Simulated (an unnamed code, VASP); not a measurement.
# CaF2 (Fluorite): VASP beside the unnamed code, part 2 of 2

Aim: how closely do two programs agree when they are given the same cell, functional and k mesh? The cell is taken from a series of VASP runs on this material, whose earlier steps may have relaxed, scaled or displaced it; both programs get it as it stands.

VASP 6.6.1 and the unnamed code.

So far. Step 4 (Side by side): The walks stopped with -0.01 GPa left in the unnamed code and 0.10 GPa in VASP; each walk ends within a tolerance, so the volume difference is uncertain by about these residues over the bulk modulus, most in soft cells.

## Step 5: unnamed code: relaxation of cell and atoms, r2SCAN with rVV10

Level of this step: the unnamed code beside VASP: Kohn-Sham DFT, plane waves, r2SCAN with rVV10 (unnamed code).

The relaxed volume is the usual yardstick between codes: its relative difference is about their pressure difference at one cell divided by the bulk modulus.

The cell is taken from a series of VASP runs on this material, whose earlier steps may have relaxed, scaled or displaced it; both programs get it as it stands.

input.yaml reads:

```yaml
crystal:
  lattice:
    - [0.0, 2.731, 2.731]
    - [2.731, 0.0, 2.731]
    - [2.731, 2.731, 0.0]
  atoms:
    - { symbol: Ca, position: [0.0, 0.0, 0.0] }
    - { symbol: F, position: [0.75, 0.75, 0.75] }
    - { symbol: F, position: [0.25, 0.25, 0.25] }
hamiltonian:
  xc: r2scan
  pseudopotentials: { kind: paw }
  dispersion: rvv10
kpoints:
  mp_grid: { grid: [8, 8, 8] }
scf:
  occupations: { method: gaussian, width: 0.03 }
relax:
  f_tol: 0.01
  max_steps: 60
  cell: { stress_tol: 0.05 }
output:
  forces: true
  stress: true
```

Command:

```sh
$ dft run input.yaml --threads 4 --pin off --max-ram 9216MiB --backend cpu --events-out ev --progress --plain --runs-dir out
```

Numbers of over 12 decimals in the logs are rounded to 6 here.

The log of the run:

```text
[...]
Crystal: 3 atoms, lattice volume = 40.738 Å³
Basis set: ecut = 500 eV, 1037 PW (Γ), exchange–correlation on 128×128×128 points (64 copies of the dense FFT grid, shifted against one another)
Bands: 16, of which v1, the nominal top of the filled ones, is band 12 counted from 1 (11 counted from 0)
Symmetry: 48 space group operations
[...]
k-points: 29 of 512
[...]
0.000000       0.034820       0.000000
       -0.000000       0.000000       0.034820
  P = ⅓ Tr σ = 0.0348 GPa (0.348 kbar)
--- Relaxed structure (3 steps of the walk, 3 accepted, 1 SCFs on fresh bases) ---
[...]
cell:  # Å, volume = 39.7353 Å³
    - [0, 2.708418, 2.708418]
    - [2.708418, 0, 2.708418]
    - [2.708418, 2.708418, 0]
  atoms:
    - { symbol: Ca, position: [0, 0, 0] }
    - { symbol: F, position: [0.75, 0.75, 0.75] }
    - { symbol: F, position: [0.25, 0.25, 0.25] }
[key lines of the parts left out:]
SCF converged after 5 iterations
Free energy (F): -3446.729612 eV
Fermi energy:    6.964256 eV
```

Elapsed: 4.4 s, on 4 threads of Arm Neoverse V1, shared host; peak memory 0.47 GiB.

## Step 6: VASP: relaxation of cell and atoms, r2SCAN with rVV10

The same cell, functional, mesh and smearing now go to VASP, with its own data sets and cutoff.

INCAR reads:

```
SYSTEM = CaF2
PREC = Accurate
ENCUT = 520
EDIFF = 1E-06
NELM = 100
ISMEAR = 0
SIGMA = 0.03
LREAL = .FALSE.
ALGO = Normal
METAGGA = R2SCAN
LUSE_VDW = .TRUE.
IVDW_NL = 2
BPARAM = 11.95
CPARAM = 0.0093
LASPH = .TRUE.
NBANDS = 18
LORBIT = 11
LWAVE = .FALSE.
LCHARG = .FALSE.
KPAR = 2
IBRION = 2
NSW = 50
ISIF = 3
EDIFFG = -0.01
```

POSCAR reads:

```
CaF2
1.0
    0.0000000000      2.7310000000      2.7310000000
    2.7310000000      0.0000000000      2.7310000000
    2.7310000000      2.7310000000      0.0000000000
Ca F
1 2
Direct
    0.0000000000      0.0000000000      0.0000000000
    0.7500000000      0.7500000000      0.7500000000
    0.2500000000      0.2500000000      0.2500000000
```

KPOINTS reads:

```
Automatic mesh
0
Gamma
8 8 8
0 0 0
```

PAW data sets: Ca_sv and F (PBE family, release 64).

Command:

```sh
$ mpirun -np 2 vasp_std
```

The log of the run:

```text
[banner, memory and clock lines left out]
running    2 mpi-ranks, on    1 nodes
[...]
|                                                                             |
|               ----> ADVICE to this user running VASP <----                  |
|                                                                             |
|     You have switched on vdW-DFT.                                           |
|     This routine was written and supplied by Jiri Klimes. We recommend      |
|     that you carefully read and cite the following publications:            |
|       J. Klimes, D.R. Bowler, A. Michelides                                 |
|          J. Phys.: Cond Matt. 22 022201 (2010)                              |
|       J. Klimes, D.R. Bowler, A. Michelides                                 |
|          Phys. Rev. B. 83, 195131 (2011)                                    |
|     and references therein.                                                 |
|                                                                             |

[...]
DAV:   1    -0.251967569877E+02   -0.28273E-02   -0.62734E-02  1132   0.244E+00    0.390E-01
Total rVV10 correction in eV:      0.7534596    24.0018664
Total rVV10 correction in eV:      0.7534596    24.0018664
DAV:   2    -0.251943290754E+02    0.24279E-02   -0.96037E-03  1104   0.778E-01    0.104E-01
Total rVV10 correction in eV:      0.7535553    24.0018664
Total rVV10 correction in eV:      0.7535553    24.0018664
DAV:   3    -0.251940991794E+02    0.22990E-03   -0.38193E-04  1376   0.221E-01    0.415E-02
Total rVV10 correction in eV:      0.7536132    24.0018664
Total rVV10 correction in eV:      0.7536132    24.0018664
DAV:   4    -0.251940593354E+02    0.39844E-04   -0.21122E-04  1648   0.122E-01    0.118E-02
Total rVV10 correction in eV:      0.7536138    24.0018664
Total rVV10 correction in eV:      0.7536138    24.0018664
DAV:   5    -0.251940592660E+02    0.69461E-07   -0.28752E-06  1126   0.168E-02
Total rVV10 correction in eV:      0.7536363    24.0018664
Total rVV10 correction in eV:      0.7536363    24.0018664
Total rVV10 correction in eV:      0.7536155    24.0018664
Total rVV10 correction in eV:      0.7536155    24.0018664
   3 F= -.25194059E+02 E0= -.25194059E+02  d E =-.351052E-02
[...]
reached required accuracy - stopping structural energy minimisation
```

Parts of OUTCAR (step 6):

```text
  Total        0.0035750      0.0035750      0.0035750     -0.0000000     -0.0000000      0.0000000
  in kB        0.1430192      0.1430192      0.1430192     -0.0000000     -0.0000000      0.0000000
  external PRESSURE =       0.1430192 kB  Pullay stress =       0.0000000 kB

 POSITION                                       TOTAL-FORCE (eV/Angst)
 -----------------------------------------------------------------------------------
      0.00000      0.00000      0.00000        -0.000000     -0.000000     -0.000000
      4.07327      4.07327      4.07327         0.000000      0.000000      0.000000
      1.35776      1.35776      1.35776        -0.000000     -0.000000     -0.000000
 -----------------------------------------------------------------------------------
    total drift:                                0.000000     -0.000000      0.000000

  FREE ENERGIE OF THE ION-ELECTRON SYSTEM (eV)
  ---------------------------------------------------
  free  energy   TOTEN  =       -25.1940592660 eV

  energy  without entropy=      -25.1940592660  energy(sigma->0) =      -25.19405927

[... 2 parts as in an earlier step ...]

[... 2 further parts left out ...]
[key lines of the parts left out:]
E-fermi :  -1.2457
```

## Step 7: Side by side

What differs besides the data sets and the points named for the pairs above, as far as they apply: VASP keeps PBE cores, the unnamed code makes them for the functional; the cutoff is 500 eV in the unnamed code and 520 eV in VASP. Total energies have different zeros and are not compared.

Both answers:

| quantity | unnamed code | VASP | difference |
| --- | --- | --- | --- |
| volume (Å³) | 39.74 | 40.05 | -0.78 % |
| edge a after relaxation, in the typed setting (Å) | 3.830 | 3.840 | -0.26 % |

The walks stopped with 0.03 GPa left in the unnamed code and 0.01 GPa in VASP; each walk ends within a tolerance, so the volume difference is uncertain by about these residues over the bulk modulus, most in soft cells.

## Step 8: Outcome

| Item | Value |
| --- | --- |
| difference in volume (relaxation of cell and atoms, PBEsol) | -0.31 % |
| difference in volume (relaxation of cell and atoms, r2SCAN with rVV10) | -0.78 % |

What this shows: The difference in volume is -0.78 % (relaxation of cell and atoms, r2SCAN with rVV10), within the 1.2 % picked in this series as the mark of a large difference, as far as the stopping tolerances let one tell. Such differences can come from data sets, numerical settings and the points named under the comparisons, not from the functional's error against experiment.

[Lines on the potential files, build, host, timing and source positions are cut from VASP's logs without a mark.]

[Logs are printed without paths, hosts, clocks, repeated set-up lines and the standing remarks that a program may print on its own settings, such as how far it seeks lower states.]

[Hosts, paths, dates, database ids (printed as entryN), source tags and the programs' standing remarks are cut or masked in the printed files.]
